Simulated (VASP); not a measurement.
# IrPt (R-3m) in VASP: further runs, part 2 of 2

VASP 6.6.1.

**3. Single point, PBEsol**

Contents of INCAR:

```
SYSTEM = IrPt
ALGO = Fast
EDIFF = 1E-6
ENCUT = 520
GGA = PS
ISIF = 2
ISMEAR = 0
LASPH = .TRUE.
LCHARG = .FALSE.
LREAL = .FALSE.
LWAVE = .FALSE.
NBANDS = 16
NELM = 80
PREC = Accurate
SIGMA = 0.15
```

Contents of KPOINTS:

```
k-points
0
G
  18 18 18
  0 0 0
```

Contents of POSCAR:

```
IrPt
1.0
    1.3924249017      0.8039168918      4.4996969227
   -1.3924249017      0.8039168918      4.4996969227
    0.0000000000     -1.6078337837      4.4996969227
Ir Pt
1 1
Direct
    0.0000000000      0.0000000000      0.0000000000
    0.5000000000      0.5000000000      0.5000000000
```

Potentials or basis: VASP PAW PBE potentials, release 64 (Ir, Pt).

On the command line:

```bash
> cat potpaw_PBE.64/Ir/POTCAR potpaw_PBE.64/Pt/POTCAR > POTCAR
> mpirun -np 1 vasp_std > vasp.out
```

OUTCAR:

```text
SYSTEM = IrPt
   EDIFF = 1E-6
   ENCUT = 520
   GGA = PS
   ISIF = 2
   ISMEAR = 0
   LASPH = .TRUE.
   LREAL = .FALSE.
   NELM = 80
   PREC = Accurate

 ion  position               nearest neighbor table
   1  0.000  0.000  0.000-   2 2.77   2 2.77   2 2.77   2 2.77   2 2.77   2 2.77
   2  0.500  0.500  0.500-   1 2.77   1 2.77   1 2.77   1 2.77   1 2.77   1 2.77

  LATTYP: Found a trigonal (rhomboedric) cell.
 ALAT       =     4.7783262626
 COS(alpha) =     0.8301670479

  Lattice vectors:

 A1 = (   1.3924249017,   0.8039168918,   4.4996969227)
 A2 = (  -1.3924249017,   0.8039168918,   4.4996969227)
 A3 = (   0.0000000000,  -1.6078337837,   4.4996969227)

Analysis of symmetry for initial positions (statically):
=====================================================================
 Subroutine PRICEL returns:
 Original cell was already a primitive cell.

 Routine SETGRP: Setting up the symmetry group for a
 trigonal (rhombohedral) supercell.

 Subroutine GETGRP returns: Found 12 space group operations
 (whereof 12 operations were pure point group operations)
 out of a pool of 12 trial point group operations.

The static configuration has the point symmetry D_3d.

Analysis of symmetry for dynamics (positions and initial velocities):
=====================================================================
 Subroutine PRICEL returns:
 Original cell was already a primitive cell.

 Routine SETGRP: Setting up the symmetry group for a
 trigonal (rhombohedral) supercell.

 Subroutine GETGRP returns: Found 12 space group operations
 (whereof 12 operations were pure point group operations)
 out of a pool of 12 trial point group operations.

The dynamic configuration has the point symmetry D_3d.

 Subroutine INISYM returns: Found 12 space group operations
 (whereof 12 operations are pure point group operations),
 and found     1 'primitive' translations

----------------------------------------------------------------------------------------

                                     Primitive cell

  volume of cell :      30.2216

  direct lattice vectors                    reciprocal lattice vectors
     1.392424902  0.803916892  4.499696923     0.359085793  0.207318279  0.074079063
    -1.392424902  0.803916892  4.499696923    -0.359085793  0.207318279  0.074079063
     0.000000000 -1.607833784  4.499696923     0.000000000 -0.414636558  0.074079063

  length of vectors
     4.778326263  4.778326263  4.778326263     0.421202069  0.421202069  0.421202069

  position of ions in fractional coordinates (direct lattice)
     0.000000000  0.000000000  0.000000000
     0.500000000  0.500000000  0.500000000

  ion indices of the primitive-cell ions
   primitive index   ion index
                 1           1
                 2           2

----------------------------------------------------------------------------------------

 KPOINTS: k-points

Automatic generation of k-mesh.
 Grid dimensions read from file:
 generate k-points for:   18   18   18

 Generating k-lattice:

  Cartesian coordinates                     Fractional coordinates (reciprocal lattice)
     0.019949211  0.011517682  0.004115504     0.055555556  0.000000000 -0.000000000
    -0.019949211  0.011517682  0.004115504     0.000000000  0.055555556 -0.000000000
     0.000000000 -0.023035364  0.004115504     0.000000000  0.000000000  0.055555556

  Length of vectors
     0.023400115  0.023400115  0.023400115

  Shift w.r.t. Gamma in fractional coordinates (k-lattice)
     0.000000000  0.000000000  0.000000000

 Subroutine IBZKPT returns following result:
 ===========================================

 Found    580 irreducible k-points:

 Following reciprocal coordinates:
            Coordinates               Weight
  0.000000  0.000000  0.000000      1.000000
  0.055556  0.000000  0.000000      6.000000
  0.111111  0.000000  0.000000      6.000000
  0.166667  0.000000  0.000000      6.000000
  0.222222 -0.000000  0.000000      6.000000
  0.277778 -0.000000  0.000000      6.000000
[... 16 lines left out ...]
 -0.277778  0.055556  0.000000     12.000000
 -0.222222  0.055556 -0.000000     12.000000
 [... further k-points ...]
   k-points           NKPTS =    580   k-points in BZ     NKDIM =    580   number of bands    NBANDS=     16
   number of dos      NEDOS =    301   number of ions     NIONS =      2
   total plane-waves  NPLWV =  46656
   dimension x,y,z NGX =    36 NGY =   36 NGZ =   36
   dimension x,y,z NGXF=    72 NGYF=   72 NGZF=   72
   ions per type =               1   1
   NGX,Y,Z   is equivalent  to a cutoff of  12.53, 12.53, 12.53 a.u.
   NGXF,Y,Z  is equivalent  to a cutoff of  25.05, 25.05, 25.05 a.u.
 SYSTEM =  IrPt
   PREC   = accura    normal or accurate (medium, high low for compatibility)
   ISTART =      0    job   : 0-new  1-cont  2-samecut
   ICHARG =      2    charge: 1-file 2-atom 10-const
   ISPIN  =      1    spin polarized calculation?
   LNONCOLLINEAR =      F non collinear calculations
   LSORBIT =      F    spin-orbit coupling
   LASPH  =      T    aspherical Exc in radial PAW
   ENCUT  =  520.0 eV  38.22 Ry    6.18 a.u.   8.88  8.88  8.88*2*pi/ulx,y,z
   NELM   =     80;   NELMIN=  2; NELMDL= -5     # of ELM steps
   EDIFF  = 0.1E-05   stopping-criterion for ELM
   LREAL  =      F    real-space projection
   EDIFFG = 0.1E-04   stopping-criterion for IOM
   NSW    =      0    number of steps for IOM
   IBRION =     -1    ionic relax: 0-MD 1-quasi-New 2-CG
   NFREE  =      0    steps in history (QN), initial steepest desc. (CG)
   ISIF   =      2    stress and relaxation
   ISYM   =      2    0-nonsym 1-usesym 2-fastsym
   POTIM  = 0.5000    time-step for ionic-motion
   TEBEG  =    0.0;   TEEND  =   0.0 temperature during run
   PSTRESS=    0.0 pullay stress
   NELECT =      19.0000    total number of electrons
   NUPDOWN=      -1.0000    fix difference up-down
   EMIN   =  10.00;   EMAX   =-10.00  energy-range for DOS
   EFERMI =   0.00;   METHOD = LEGACY
   ISMEAR =     0;   SIGMA  =   0.15  broadening in eV -4-tet -1-fermi 0-gaus
   EFERMI_NEDOS =   21; number of points for ismear=-14 and -15
   IALGO  =     68    algorithm
   IMIX   =      4    mixing-type and parameters
     AMIX     =   0.40;   BMIX     =  1.00
     AMIX_MAG =   1.60;   BMIX_MAG =  1.00
  volume/ion in A,a.u.               =      15.11       101.97
  Fermi-wavevector in a.u.,A,eV,Ry     =   1.402448  2.650243 26.760774  1.966861
  Thomas-Fermi vector in A             =   2.525209
   LORBIT       =      0    0 simple, 1 ext, 2 COOP (PROOUT), +10 PAW based schemes
   GGA     = PS    functional components
   LHFCALC =     F    Hartree Fock is set to
   AEXX    =    0.0000 exact exchange contribution
   IVDW    =     0    specifies the selected vdW correction
   LEPSILON=     F    determine dielectric tensor
   LRPA    =     F    only Hartree local field effects (RPA)
 non-spin polarized calculation
 RMM-DIIS sequential band-by-band and
 Gauss-broadening in eV      SIGMA  =   0.15
  energy-cutoff  :      520.00
  volume of cell :       30.22
 maximum number of plane-waves:       828
   NGX = 17   NGY = 17   NGZ = 17

 number of electron      19.0000001 magnetization

 Free energy of the ion-electron system (eV)
  ---------------------------------------------------
  ext. energy  EPLUGINS =         0.00000000
  ---------------------------------------------------
  free energy    TOTEN  =       -16.59245008 eV

  energy without entropy =      -16.56063746  energy(sigma->0) =      -16.57654377

 E-fermi :  10.1332     XC(G=0): -13.6680

 val. band max:       10.1328136230   @ k =  -0.3333  -0.4444   0.0556
 cond. band min:      10.1347726171   @ k =  -0.2778  -0.2778   0.2222
 fundamental gap:      0.0019589941
 Fermi energy:        10.1332098076

 k-point     1 :       0.0000    0.0000    0.0000
  band No.  band energies     occupation
      1      -0.2873      2.00000
      2       2.7094      2.00000
      3       6.1580      2.00000
      4       6.1580      2.00000
      5       6.5107      2.00000
      6       6.5173      2.00000
[... 8 lines left out ...]
     15      24.6209      0.00000
     16      28.9563      0.00000
[... 419 lines left out ...]
 k-point    24 :      -0.2222    0.0556   -0.0000
  band No.  band energies     occupation
      1       1.8017      2.00000
      2       4.2184      2.00000
      3       5.2295      2.00000
      4       5.4645      2.00000
      5       6.4895      2.00000
      6       6.8535      2.00000
[... 8 lines left out ...]
     15      24.9309      0.00000
     16      26.4718      0.00000

 [... further k-points ...]

------------------------ aborting loop because EDIFF is reached ----------------------------------------

  FORCE on cell =-STRESS in cart. coord.  units (eV):
  Direction    XX          YY          ZZ          XY          YZ          ZX
  --------------------------------------------------------------------------------------
  -------------------------------------------------------------------------------------
  Total       -2.2118038     -2.2118038     -2.2293644      0.0000000      0.0000000      0.0000000
  in kB     -117.2572587   -117.2572587   -118.1882228      0.0000000      0.0000000      0.0000000
  external PRESSURE =    -117.5675801 kB  Pullay stress =       0.0000000 kB

 VOLUME and BASIS-vectors are now :
 -----------------------------------------------------------------------------
  energy-cutoff  :      520.00
  volume of cell :       30.22
      direct lattice vectors                 reciprocal lattice vectors
     1.392424902  0.803916892  4.499696923     0.359085793  0.207318279  0.074079063
    -1.392424902  0.803916892  4.499696923    -0.359085793  0.207318279  0.074079063
     0.000000000 -1.607833784  4.499696923     0.000000000 -0.414636558  0.074079063

 POSITION                                       TOTAL-FORCE (eV/Angst)
 -----------------------------------------------------------------------------------
      0.00000      0.00000      0.00000         0.000000      0.000000     -0.000000
      0.00000     -0.00000      6.74955         0.000000      0.000000      0.000000
 -----------------------------------------------------------------------------------
    total drift:                                0.000000     -0.000000      0.000000

  FREE ENERGIE OF THE ION-ELECTRON SYSTEM (eV)
  ---------------------------------------------------
  free  energy   TOTEN  =       -16.5924500828 eV

  energy  without entropy=      -16.5606374646  energy(sigma->0) =      -16.57654377
```

OSZICAR:

```text
N       E                     dE             d eps       ncg     rms          rms(c)
DAV:   1     0.121083890940E+03    0.12108E+03   -0.89073E+03 18664   0.112E+03
DAV:   2    -0.145576108766E+02   -0.13564E+03   -0.12459E+03 18960   0.277E+02
DAV:   3    -0.176932624809E+02   -0.31357E+01   -0.30910E+01 24496   0.477E+01
DAV:   4    -0.177251241163E+02   -0.31862E-01   -0.31853E-01 21600   0.440E+00
DAV:   5    -0.177259748989E+02   -0.85078E-03   -0.85077E-03 25272   0.753E-01    0.187E+01
RMM:   6    -0.167408779382E+02    0.98510E+00   -0.13428E+00 18675   0.108E+01    0.847E+00
RMM:   7    -0.167833582843E+02   -0.42480E-01   -0.60485E-01 19570   0.581E+00    0.522E+00
RMM:   8    -0.166048156365E+02    0.17854E+00   -0.17556E-01 18943   0.448E+00    0.237E+00
RMM:   9    -0.165939457579E+02    0.10870E-01   -0.12604E-02 20750   0.100E+00    0.310E-01
RMM:  10    -0.165923798097E+02    0.15659E-02   -0.50194E-03 20865   0.806E-01    0.106E-01
RMM:  11    -0.165924400614E+02   -0.60252E-04   -0.77163E-04 22804   0.240E-01    0.702E-02
RMM:  12    -0.165924482743E+02   -0.82129E-05   -0.13892E-04 21759   0.104E-01    0.295E-02
RMM:  13    -0.165924491908E+02   -0.91650E-06   -0.51289E-05 22976   0.606E-02    0.794E-03
RMM:  14    -0.165924501138E+02   -0.92296E-06   -0.11606E-05 21781   0.267E-02    0.428E-03
RMM:  15    -0.165924500828E+02    0.30984E-07   -0.20044E-06 14163   0.102E-02
   1 F= -.16592450E+02 E0= -.16576544E+02  d E =-.318126E-01
```

Run time: 17 min. Hardware: 1 thread of Intel Xeon 8259CL, shared host; peak memory 0.48 GiB.

Results:

* Free energy: -16.5925 eV
* Pressure: -11.8 GPa
* Band gap on the k mesh: zero (an odd number of electrons rules out a gap without spin polarisation)

Caveat: the cell stands under tension; the PAW data sets were made with another functional, which shifts forces and pressure a little; spin-orbit coupling is left out, which moves the levels of the heavy elements.
